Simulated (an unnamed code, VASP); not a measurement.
# NbB2 in two plane-wave programs

Wanted: the spread between two codes on one cell, functional and k mesh. The two relaxations start from unlike cells of this crystal (the structure described is the unnamed code's start), so only their ends are compared.

Calculated with the unnamed code; plane waves, with VASP 6.6.1 beside it; BLYP.

## (1) The starting structure

The structure is hexagonal, space group P6/mmm (No. 191). The conventional cell has a = 3.110 Å, b = 3.110 Å, c = 3.270 Å, α = 90.00°, β = 90.00°, γ = 120.00°. Nearest to Nb lie 12 B at 2.43 Å. B has 3 B at 1.80 Å and 6 Nb at 2.43 Å nearest. Farther neighbours are not listed.

## (2) the unnamed code: relaxation of cell and atoms, BLYP

The unnamed code runs on its default PAW (the set named soft_2) files.

The relaxed volume is the usual yardstick between codes: in a stiff, nearly cubic crystal its relative difference is about their pressure difference at one cell divided by the bulk modulus.

input.yaml reads:

```yaml
crystal:
  lattice:
    - [3.11, 0.0, 0.0]
    - [-1.555, 2.6933390058, 0.0]
    - [0.0, 0.0, 3.27]
  atoms:
    - { symbol: Nb, position: [0.0, 0.0, 0.0] }
    - { symbol: B, position: [0.3333333333, 0.6666666667, 0.5] }
    - { symbol: B, position: [0.6666666667, 0.3333333333, 0.5] }
kpoints:
  mp_grid: { grid: [15, 15, 12] }
hamiltonian:
  xc: blyp
scf:
  occupations: { method: gaussian, width: 0.1 }
output:
  forces: true
  stress: true
  eigenvalues: true
relax:
  adjacent_minimum: "off"
  f_tol: 0.005
  max_steps: 60
  cell: { stress_tol: 0.03 }
```

Started as:

```bash
$ dft run input.yaml --threads 4 --pin off --max-ram 8192MiB --backend cpu --events-out ev --progress --plain --runs-dir out
```

Numbers of over 12 decimals in the logs are rounded to 6 here.

Log:

```text
Engine: dft, aarch64-unknown-linux-gnu
Pseudopotentials: kind: paw
Pseudopotential: Nb, paw, valence charge 13, recommended cutoff 420 eV (normal), Nb.paw
Pseudopotential: B, paw, valence charge 3, recommended cutoff 420 eV (normal), B.paw
Functional definition: BLYP
  parameter beta = 0.0042
  parameter a = 0.04918
  parameter b = 0.132
  parameter c = 0.2533
  parameter d = 0.349
  exchange = b88_x(beta = beta)
  correlation = lyp_c(a = a, b = b, c = c, d = d)
Crystal: 3 atoms, lattice volume = 27.390 Å³
Basis set: ecut = 420 eV, 551 PW (Γ), exchange–correlation on 48×48×48 points (8 copies of the dense FFT grid, shifted against one another)
Bands: 14, of which v1, the nominal top of the filled ones, is band 10 counted from 1 (9 counted from 0)
Symmetry: 24 space group operations
Space group: P6/mmm (ITA 191), of the structure as read, at distance tolerance 3.0e-5 Å
k-points: 189 of 2700
Non-local potential: Nb, projectors of the file, l = 0: 3, l = 1: 2, l = 2: 2, l = 3: 1
Non-local potential: B, projectors of the file, l = 0: 2, l = 1: 2, l = 2: 1
PAW form: soft (Blöchl's): semilocal exchange-correlation on the pseudo side does not see the compensation charge
PAW frozen core: Nb, regenerated for the run's functional, and the local potential with it (the file was generated under x = pbe(κ = 0.804, μ = 0.219515), c = pbe(β = 0.066725))
PAW frozen core: B, regenerated for the run's functional, and the local potential with it (the file was generated under x = pbe(κ = 0.804, μ = 0.219515), c = pbe(β = 0.066725))
PAW one-centre angular grid: Nb, 590 points (default); XC on 64 Gauss nodes
PAW one-centre angular grid: B, 110 points (default); XC on 64 Gauss nodes
Initial density: superposition of atomic densities (neutral atoms: chi_scale 0, normalization atom), corrected by the library's trained network
Initial wavefunctions: pseudopotential atomic-orbital guess
Functional: x = b88, c = lyp
SCF iter   1: F=—  HF=-4879.337096 eV  |F-HF|=—  |Δ(HF+E_count)|=         —  Δρ=1.20e-2  dr2=4.29e-2  ethr=1.77e-3  ⟨swp⟩=5.2  Hψ=14102  notcnv=0
preconditioner: auto → none  [metal: Δε(μ)=0.033 eV  Ē_g=9.327 eV  σ=0.100 eV  W_gap=0.18  n_scr=8 (ndim 8)  ℏωp=23.5 eV  f_vac=0.000  D(μ)=1.07/eV (n_scr^D=8)  sad-step TF]
SCF iter   2: F=—  HF=-4879.328031 eV  |F-HF|=—  |Δ(HF+E_count)|=   9.06e-3  Δρ=7.63e-3  dr2=1.93e-2  ethr=2.26e-4  ⟨swp⟩=1.0  Hψ=4158  notcnv=0
SCF iter   3: F=—  HF=-4879.322093 eV  |F-HF|=—  |Δ(HF+E_count)|=   5.94e-3  Δρ=4.64e-4  dr2=3.27e-5  ethr=1.02e-4  ⟨swp⟩=2.1  Hψ=3719  notcnv=0
SCF iter   4: F=—  HF=-4879.322104 eV  |F-HF|=—  |Δ(HF+E_count)|=   1.07e-5  Δρ=1.44e-4  dr2=5.06e-6  ethr=1.72e-7  ⟨swp⟩=2.0  Hψ=4359  notcnv=0
iter 5 did not close the SCF: its close was put off for the readings that it lacked (scf_convergence_deferred on its scf_iter line)
SCF iter   5: F=-4879.322105 eV  HF=-4879.322105 eV  |F-HF|=2.18e-8  |Δ(HF+E_count)|=   8.08e-7  Δρ=2.01e-5  dr2=6.57e-8  ethr=2.66e-8  ⟨swp⟩=2.8  Hψ=4099  notcnv=0
SCF iter   6: F=-4879.322105 eV  HF=-4879.322105 eV  |F-HF|=1.26e-9  |Δ(HF+E_count)|=   3.89e-8  Δρ=5.04e-6  dr2=3.51e-9  ethr=3.46e-10  ⟨swp⟩=3.6  Hψ=10119  notcnv=0
SCF 1 converged in 6 iterations: F = -4879.322105 eV  dr2 = 3.51e-9
  greatest PAW one-centre occupation: 0.998 electrons in one spin orbital (limit 2), on the Nb atom at site 0 (counted from 0), in its partial waves of l = 0
relax step   1: F+E_penalty+E_count = -4879.32210458 eV  Δ(F+E_penalty+E_count) = +0.000e0 eV  max|allowed force component| = 2.591e-16 eV/Å  Δτ_max = 0.0000 Å  P = +13.384 GPa  Ω = 27.390 Å³  (6 SCF iters, dr2 threshold 1.00e-7 eV, accepted)
[...]
relax step   6: F+E_penalty+E_count = -4879.40015334 eV  Δ(F+E_penalty+E_count) = +8.720e-6 eV  max|allowed force component| = 2.591e-16 eV/Å  Δτ_max = 0.0000 Å  P = -0.000 GPa  Ω = 28.764 Å³  energy of the carried Pulay correction = -2.049e-5 eV  (6 SCF iters, dr2 threshold 1.12e-7 eV, accepted)
[...]
relax step   7: F+E_penalty+E_count = -4879.40015281 eV  Δ(F+E_penalty+E_count) = +5.331e-7 eV  max|allowed force component| = 2.837e-16 eV/Å  Δτ_max = 0.0000 Å  P = -0.001 GPa  Ω = 28.765 Å³  energy of the carried Pulay correction = -2.168e-5 eV  (7 SCF iters, dr2 threshold 2.39e-9 eV, accepted)
[...]
relax step   8: F+E_penalty+E_count = -4879.40017209 eV  Δ(F+E_penalty+E_count) = -1.928e-5 eV  max|allowed force component| = 2.961e-16 eV/Å  Δτ_max = 0.0000 Å  P = -0.001 GPa  Ω = 28.765 Å³  stress off target by 2.16e-3 GPa  SCF on the basis re-selected at this cell (its energy is not comparable with the rows above)  (7 SCF iters)
basis re-selected at this cell: Δ(F+E_penalty+E_count) = -1.928e-5 eV, ΔP = +0.000 GPa vs the last step (what re-selecting the basis moved, of the pressure what is left beyond the Pulay correction that the steps carried, after the strain that the cell walked since its last selection, with what the two solves' SCF thresholds leave and, on support functions, any second-order correction that the steps lacked; it is no m [...]
SCF converged after 7 iterations
Free energy (F): -4879.400172 eV
Harris-Foulkes:  -4879.400172 eV  (|F-HF|=2.73e-12)
Internal energy: -4879.394963 eV  (E = F + TS)
E sigma→0 (E₀):  -4879.397567 eV
Entropy (-TS):   -0.005209 eV (-1.736 meV/atom)
Fermi energy:    18.142738 eV
--- Per-component energies (eV) ---
  E_band       = -23.758523
  E_kinetic    = 496.140022
  E_local      = -736.772232  (includes V_loc(G=0)·N_el)
  E_nonlocal   = 142.457375
  E_hartree    = 235.940543
  E_xc         = -236.143332
  E_vxc        = -284.565792  (∫ρ·V_xc dr)
  E_paw        = -3249.480627  (= ΣΔE_a)
  E_vpaw       = -112.898985  (= ΣTr[D̂ρ^β])
  E_aug_tail   = 0.000003  (compensation charges beyond the density's cutoff)
  E_ewald      = -1531.625048
  E_core_change = 0.088332  (= ΣΔE_core)
  E_smearing   = -0.005209  (= −TS)
  E_closure    = -0.000000  (closes the sum)
  Σ components = -4879.400172   (vs F -4879.400172, Δ=0.00e0)
--- Forces (eV/Å), atoms counted from 1 ---
  atom   1  Nb     0.00000000     0.00000000     0.00000000
  atom   2  B      0.00000000     0.00000000    -0.00000000
  atom   3  B     -0.00000000    -0.00000000     0.00000000
  max |Σ_I F_I| component: 7.40e-17 eV/Å
--- Stress (GPa, compression-positive) ---
       -0.002087       0.000000       0.000000
        0.000000      -0.002087       0.000000
        0.000000       0.000000       0.002161
  P = ⅓ Tr σ = -0.0007 GPa (-0.007 kbar)
--- Band table (eV; the first three rows and the last of 189) ---
  k-point 0: bands = [... 6 lower, 14.1877, 14.1877, 14.8728, 19.2971, 19.2971, 20.7930, 20.7930, 22.6572]
  k-point 1: bands = [... 6 lower, 14.2588, 14.2588, 15.3968, 18.9656, 18.9656, 20.5882, 20.5882, 22.7327]
  k-point 2: bands = [... 6 lower, 14.4708, 14.4708, 16.1266, 18.3090, 18.3090, 20.0358, 20.0358, 22.7242]
  k-point 188: bands = [... 6 lower, 12.1011, 14.1260, 14.1260, 20.0063, 22.2162, 22.2162, 22.8123, 22.8123]
--- Relaxed structure (6 steps of the walk, 6 accepted, 2 SCFs on fresh bases) ---
  F+E_penalty+E_count = -4879.40017209 eV   max|allowed force component| = 2.961e-16 eV/Å   (the final SCF, on the basis selected at the relaxed cell)
  cell:  # Å, volume = 28.7649 Å³
    - [3.116037, 0, 0]
    - [-1.558018, 2.698567, 0]
    - [0, 0, 3.420798]
  atoms:
    - { symbol: Nb, position: [0, 0, 0.0] }
    - { symbol: B, position: [0.333333, 0.666667, 0.5] }
    - { symbol: B, position: [0.666667, 0.333333, 0.5] }
```

Wall time 7.8 s (4 threads of Arm Neoverse V2, shared host); peak memory 0.39 GiB.

In the SCF lines HF is the Harris–Foulkes energy and dr2 the Hartree energy of the density residual, in eV; the loop may stop once dr2 is under the threshold and the program's other checks hold. Hψ counts applications of the Hamiltonian.

## (3) VASP: relaxation of cell and atoms, BLYP

Its own start cell and the same functional (in two slightly different forms), mesh and smearing now go to VASP, with its own data sets.

Lines of VASP's logs that name or quote its potential files are left out.

INCAR reads:

```
SYSTEM = NbB2
PREC = Accurate
ENCUT = 500
EDIFF = 1E-07
NELM = 120
ISMEAR = 0
SIGMA = 0.1
LREAL = .FALSE.
ALGO = Normal
GGA = B5
ALDAX = 1
AGGAX = 1
AGGAC = 1
ALDAC = 0
NBANDS = 15
LASPH = .TRUE.
LORBIT = 11
LWAVE = .FALSE.
LCHARG = .FALSE.
ISIF = 3
IBRION = 2
NSW = 80
EDIFFG = -0.005
GGA_COMPAT = .FALSE.
NELMIN = 4
KPAR = 2
```

POSCAR reads:

```
NbB2
1.0
    3.1161014974      0.0000000000      0.0000000000
   -1.5580507487      2.6986230517      0.0000000000
    0.0000000000      0.0000000000      3.4192040161
Nb B
1 2
Direct
    0.0000000000      0.0000000000      0.0000000000
    0.3333332715      0.6666665429      0.5000000000
    0.6666667285      0.3333334571      0.5000000000
```

KPOINTS reads:

```
Automatic mesh
0
Gamma
15 15 12
0 0 0
```

The projector-augmented-wave data sets are Nb_sv and B (PBE family, release 64).

Started as:

```bash
$ mpirun -np 2 vasp_std
```

Log:

```text
[banner, memory and clock lines left out]
running    2 mpi-ranks, on    1 nodes
 distrk:  each k-point on    1 cores,    2 groups
 distr:  one band on    1 cores,    1 groups

 POSCAR found type information on POSCAR NbB
 POSCAR found :  2 types and       3 ions
|                                                                             |
|               ----> ADVICE to this user running VASP <----                  |
|                                                                             |
|     You enforced a specific xc type in the INCAR file but a different       |
|     [... a line on the potential file left out ...]
|     I HOPE YOU KNOW WHAT YOU ARE DOING!                                     |
|                                                                             |

 LDA part: xc-table for (Slater(with rela. corr.)+VWN5), standard interpolation
 POSCAR, INCAR and KPOINTS ok, starting setup
 FFT: planning ... GRIDC
 FFT: planning ... GRID_SOFT
 FFT: planning ... GRID
 WAVECAR not read
 entering main loop
       N       E                     dE             d eps       ncg     rms          rms(c)
DAV:   1     0.138139017439E+03    0.13814E+03   -0.97379E+03  5670   0.120E+03
DAV:   2    -0.201389505568E+02   -0.15828E+03   -0.15380E+03  7049   0.406E+02
DAV:   3    -0.262135920910E+02   -0.60746E+01   -0.59689E+01  9153   0.680E+01
DAV:   4    -0.264491075839E+02   -0.23552E+00   -0.23526E+00  7417   0.124E+01
DAV:   5    -0.264579070055E+02   -0.87994E-02   -0.87973E-02  9307   0.196E+00    0.114E+01
DAV:   6    -0.226724440727E+02    0.37855E+01   -0.17051E+01  8881   0.292E+01    0.253E+00
DAV:   7    -0.226977592954E+02   -0.25315E-01   -0.71053E-01  7454   0.786E+00    0.188E+00
DAV:   8    -0.227029731731E+02   -0.52139E-02   -0.70442E-02  9771   0.238E+00    0.446E-01
DAV:   9    -0.227030510541E+02   -0.77881E-04   -0.59216E-03  9296   0.686E-01    0.140E-01
DAV:  10    -0.227030244554E+02    0.26599E-04   -0.47366E-04  7111   0.217E-01    0.379E-02
DAV:  11    -0.227030343668E+02   -0.99114E-05   -0.37520E-05  8270   0.699E-02    0.210E-02
DAV:  12    -0.227030349693E+02   -0.60247E-06   -0.35182E-06  9523   0.153E-02    0.350E-03
DAV:  13    -0.227030350600E+02   -0.90713E-07   -0.38092E-07  6967   0.684E-03
   1 F= -.22703035E+02 E0= -.22700445E+02  d E =-.227030E+02
 curvature:   0.00 expect dE= 0.000E+00 dE for cont linesearch  0.000E+00
 trial: gam= 0.00000 g(F)=  0.433E-42 g(S)=  0.679E-05 ort = 0.000E+00 (trialstep = 0.100E+01)
 search vector abs. value=  0.679E-05
 bond charge predicted
       N       E                     dE             d eps       ncg     rms          rms(c)
DAV:   1    -0.227030748637E+02   -0.39894E-04   -0.12804E-03  6762   0.474E-01    0.491E-02
DAV:   2    -0.227030410120E+02    0.33852E-04   -0.15704E-04  7612   0.154E-01    0.160E-02
DAV:   3    -0.227030360641E+02    0.49479E-05   -0.12389E-05  9175   0.304E-02    0.600E-03
DAV:   4    -0.227030355875E+02    0.47660E-06   -0.49367E-06  9768   0.163E-02    0.441E-03
DAV:   5    -0.227030357544E+02   -0.16692E-06   -0.30381E-07  8442   0.468E-03    0.170E-03
DAV:   6    -0.227030356788E+02    0.75634E-07   -0.49812E-07  9297   0.425E-03
   2 F= -.22703036E+02 E0= -.22700441E+02  d E =-.618801E-06
 trial-energy change:   -0.000001  1 .order   -0.000000   -0.000007    0.000006
 step:   0.5387(harm=  0.5387)  dis= 0.00000  next Energy=   -22.703037 (dE=-0.183E-05)
 reached required accuracy - stopping structural energy minimisation
```

Parts of OUTCAR (step 3):

```text
ion  position               nearest neighbor table
   1  0.000  0.000  0.000-   2 2.48   2 2.48   3 2.48   3 2.48   3 2.48   3 2.48   2 2.48   2 2.48
                             2 2.48   3 2.48   2 2.48   3 2.48
   2  0.333  0.667  0.500-   3 1.80   3 1.80   3 1.80   1 2.48   1 2.48   1 2.48   1 2.48   1 2.48
                             1 2.48
   3  0.667  0.333  0.500-   2 1.80   2 1.80   2 1.80   1 2.48   1 2.48   1 2.48   1 2.48   1 2.48
                             1 2.48

  LATTYP: Found a hexagonal cell.
 ALAT       =     3.1161014974
 C/A-ratio  =     1.0972697837

 Subroutine GETGRP returns: Found 24 space group operations
 (whereof 24 operations were pure point group operations)

The static configuration has the point symmetry D_6h.

 Found    189 irreducible k-points:

   k-points           NKPTS =    189   k-points in BZ     NKDIM =    189   number of bands    NBANDS=     15

   dimension x,y,z NGX =    24 NGY =   24 NGZ =   28
   dimension x,y,z NGXF=    48 NGYF=   48 NGZF=   56

   ENCUT  =  500.0 eV  36.75 Ry    6.06 a.u.   5.68  5.68  6.23*2*pi/ulx,y,z

   NELECT =      19.0000    total number of electrons

 k-points in reciprocal lattice and weights: Automatic mesh
   0.00000000  0.00000000  0.00000000       0.000
   0.06666667  0.00000000  0.00000000       0.002
   0.13333333 -0.00000000  0.00000000       0.002
   0.20000000 -0.00000000  0.00000000       0.002
   0.26666667 -0.00000000  0.00000000       0.002
   0.33333333 -0.00000000  0.00000000       0.002
   0.40000000 -0.00000000  0.00000000       0.002
   0.46666667 -0.00000000  0.00000000       0.002
   0.06666667  0.06666667  0.00000000       0.002
[...]
0.33333333  0.26666667  0.50000000       0.004
   0.33333333  0.33333333  0.50000000       0.001

 average (electrostatic) potential at core
       1 -77.4131       2 -21.3717       3 -21.3717

 E-fermi :  12.4403

 k-point     1 :       0.0000    0.0000    0.0000
  band No.  band energies     occupation
    ...
      5      -1.4480      2.00000
      6       8.4824      2.00000
      7       8.4824      2.00000
      8       8.4877      2.00000
      9       9.1829      2.00000
     10      13.5914      0.00000
     11      13.5914      0.00000
     12      15.0939      0.00000
     13      15.0939      0.00000
     14      16.9623      0.00000
    ...

 k-point     2 :       0.0667    0.0000    0.0000
  band No.  band energies     occupation
    ...
      5      -1.3606      2.00000
      6       8.2474      2.00000
      7       8.5023      2.00000
      8       8.5629      2.00000
      9       9.0467      2.00000
     10      13.5483      0.00000
     11      13.7968      0.00000
     12      14.6657      0.00000
     13      14.7779      0.00000
     14      17.2592      0.00000
    ...

 k-point     3 :       0.1333   -0.0000    0.0000
  band No.  band energies     occupation
    ...
      5      -1.1037      2.00000
      6       7.6342      2.00000
      7       8.5456      2.00000
      8       8.7161      2.00000
      9       8.7538      2.00000
     10      13.4297      0.00000
     11      13.9183      0.00000
     12      14.2928      0.00000
     13      14.3255      0.00000
     14      17.6687      0.00000
    ...

  Total       -0.0147583     -0.0147583     -0.0077608      0.0000000      0.0000000      0.0000000
  in kB       -0.8219380     -0.8219380     -0.4322240      0.0000000      0.0000000      0.0000000
  external PRESSURE =      -0.6920333 kB  Pullay stress =       0.0000000 kB

  energy-cutoff  :      500.00
  volume of cell :       28.77
      direct lattice vectors                 reciprocal lattice vectors
     3.116485108  0.000000000  0.000000000     0.320874307  0.185256868  0.000000000
    -1.558242554  2.698955268 -0.000000000    -0.000000000  0.370513736  0.000000000
     0.000000000 -0.000000000  3.420164032    -0.000000000  0.000000000  0.292383637

 POSITION                                       TOTAL-FORCE (eV/Angst)
 -----------------------------------------------------------------------------------
      0.00000     -0.00000      3.42016        -0.000000     -0.000000     -0.000000
      0.00000      1.79930      1.71008        -0.000000     -0.000000     -0.000000
      1.55824      0.89965      1.71008         0.000000      0.000000      0.000000
 -----------------------------------------------------------------------------------
    total drift:                               -0.000000      0.000000      0.000000

  FREE ENERGIE OF THE ION-ELECTRON SYSTEM (eV)
  ---------------------------------------------------
  free  energy   TOTEN  =       -22.7030356788 eV

  energy  without entropy=      -22.6978467653  energy(sigma->0) =      -22.70044122

 reached required accuracy - stopping structural energy minimisation

 total charge
# of ion       s       p       d       tot
------------------------------------------
    1        2.143   6.037   2.558  10.737
    2        0.663   1.288   0.000   1.951
    3        0.663   1.288   0.000   1.951
--------------------------------------------------
tot          3.469   8.613   2.558  14.639

[... 3 further parts left out ...]
```

The run keeps the 24 symmetry operations of its start, so it cannot find a distortion of lower symmetry.

## (4) Side by side

Known differences besides the potentials themselves: the cutoff is 420 eV in the unnamed code and 500 eV in VASP; the unnamed code makes its cores anew for this functional, VASP keeps those of its PBE data sets; VASP's log shows a relativistic correction to its local exchange, the unnamed code's none; the unnamed code adds a Pulay correction to the stress that steers its cell, VASP none. Total energies have different zeros and are not compared.

Compared:

```csv
quantity,unnamed code,VASP,difference
volume (Å³),28.76,28.77,-0.01 %
"edge a after relaxation, in the typed setting (Å)",3.116,3.116,-0.02 %
"edge c after relaxation, in the typed setting (Å)",3.421,3.420,+0.02 %
```

## (5) Summary of results

| Property | Result |
| --- | --- |
| difference in edge c after relaxation, in the typed setting (relaxation of cell and atoms, BLYP) | 0.018 % |

The difference in edge c after relaxation, in the typed setting is 0.018 % (relaxation of cell and atoms, BLYP), within the 1.2 % picked in this series as the mark of a large difference, as far as the stopping tolerances let one tell. 2 further pairs of this series are not shown here. Such differences can come from data sets, numerical settings and the points named under the comparisons, not from the functional's error against experiment.

[Lines on the potential files, build, host, timing and source positions are cut from VASP's logs without a mark.]

[Logs are printed without paths, hosts, clocks, repeated set-up lines and the standing remarks that a program may print on its own settings, such as how far it seeks lower states.]

[Hosts, paths, dates, database ids (printed as entryN), source tags and the programs' standing remarks are cut or masked in the printed files.]

[VASP runs that did not converge can be left out without a line of their own.]
